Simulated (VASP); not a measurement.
A run of VASP 6.6.1 is set up as follows.

The input INCAR:

```
SYSTEM = TiBr3
  PREC = Accurate
  ENCUT = 520
  EDIFF = 1E-5
  ISMEAR = 0
  SIGMA = 0.05
  LREAL = .False.
  LASPH = .True.
  NELM = 60
  ALGO = Normal
  ISIF = 2
  LWAVE = .False.
  LCHARG = .False.
  GGA = PE
```

The input KPOINTS:

```
Automatic mesh
0
Gamma
  4 4 4
  0 0 0
```

POSCAR

```
TiBr3
1.0
    3.2390015900      1.8700384400      6.2106699900
   -3.2390015900      1.8700384400      6.2106699900
    0.0000000000     -3.7400768800      6.2106699900
Ti Br
2 6
Direct
    0.6664000200      0.6664000200      0.6664000200
    0.3335999800      0.3335999800      0.3335999800
    0.9208999900      0.5720999800      0.2678999900
    0.5720999800      0.2678999900      0.9208999900
    0.2678999900      0.9208999900      0.5720999800
    0.0791000100      0.4279000200      0.7321000100
    0.4279000200      0.7321000100      0.0791000100
    0.7321000100      0.0791000100      0.4279000200
```

Potentials or basis: VASP PAW PBE potentials, release 64 (Ti_sv, Br).

Run with:

```console
$ cat potpaw_PBE.64/Ti_sv/POTCAR potpaw_PBE.64/Br/POTCAR > POTCAR
$ mpirun -np 1 vasp_std > vasp.out
```

**Question.** Estimate the largest force.

**Answer.** 0.033 eV/Å.

**Question.** Predict the pressure.

**Answer.** 0.3 GPa.

Stress tensor (GPa, compression positive):
```
-0.26  0.00  0.00
 0.00 -0.26  0.00
 0.00  0.00  1.37
```

Cost: the PBE single point behind this (8 atoms in its input) took 1.8 min (wall time) on one MPI rank of Intel Xeon 6975P-C (Granite Rapids). The host was shared, so the time is rough.
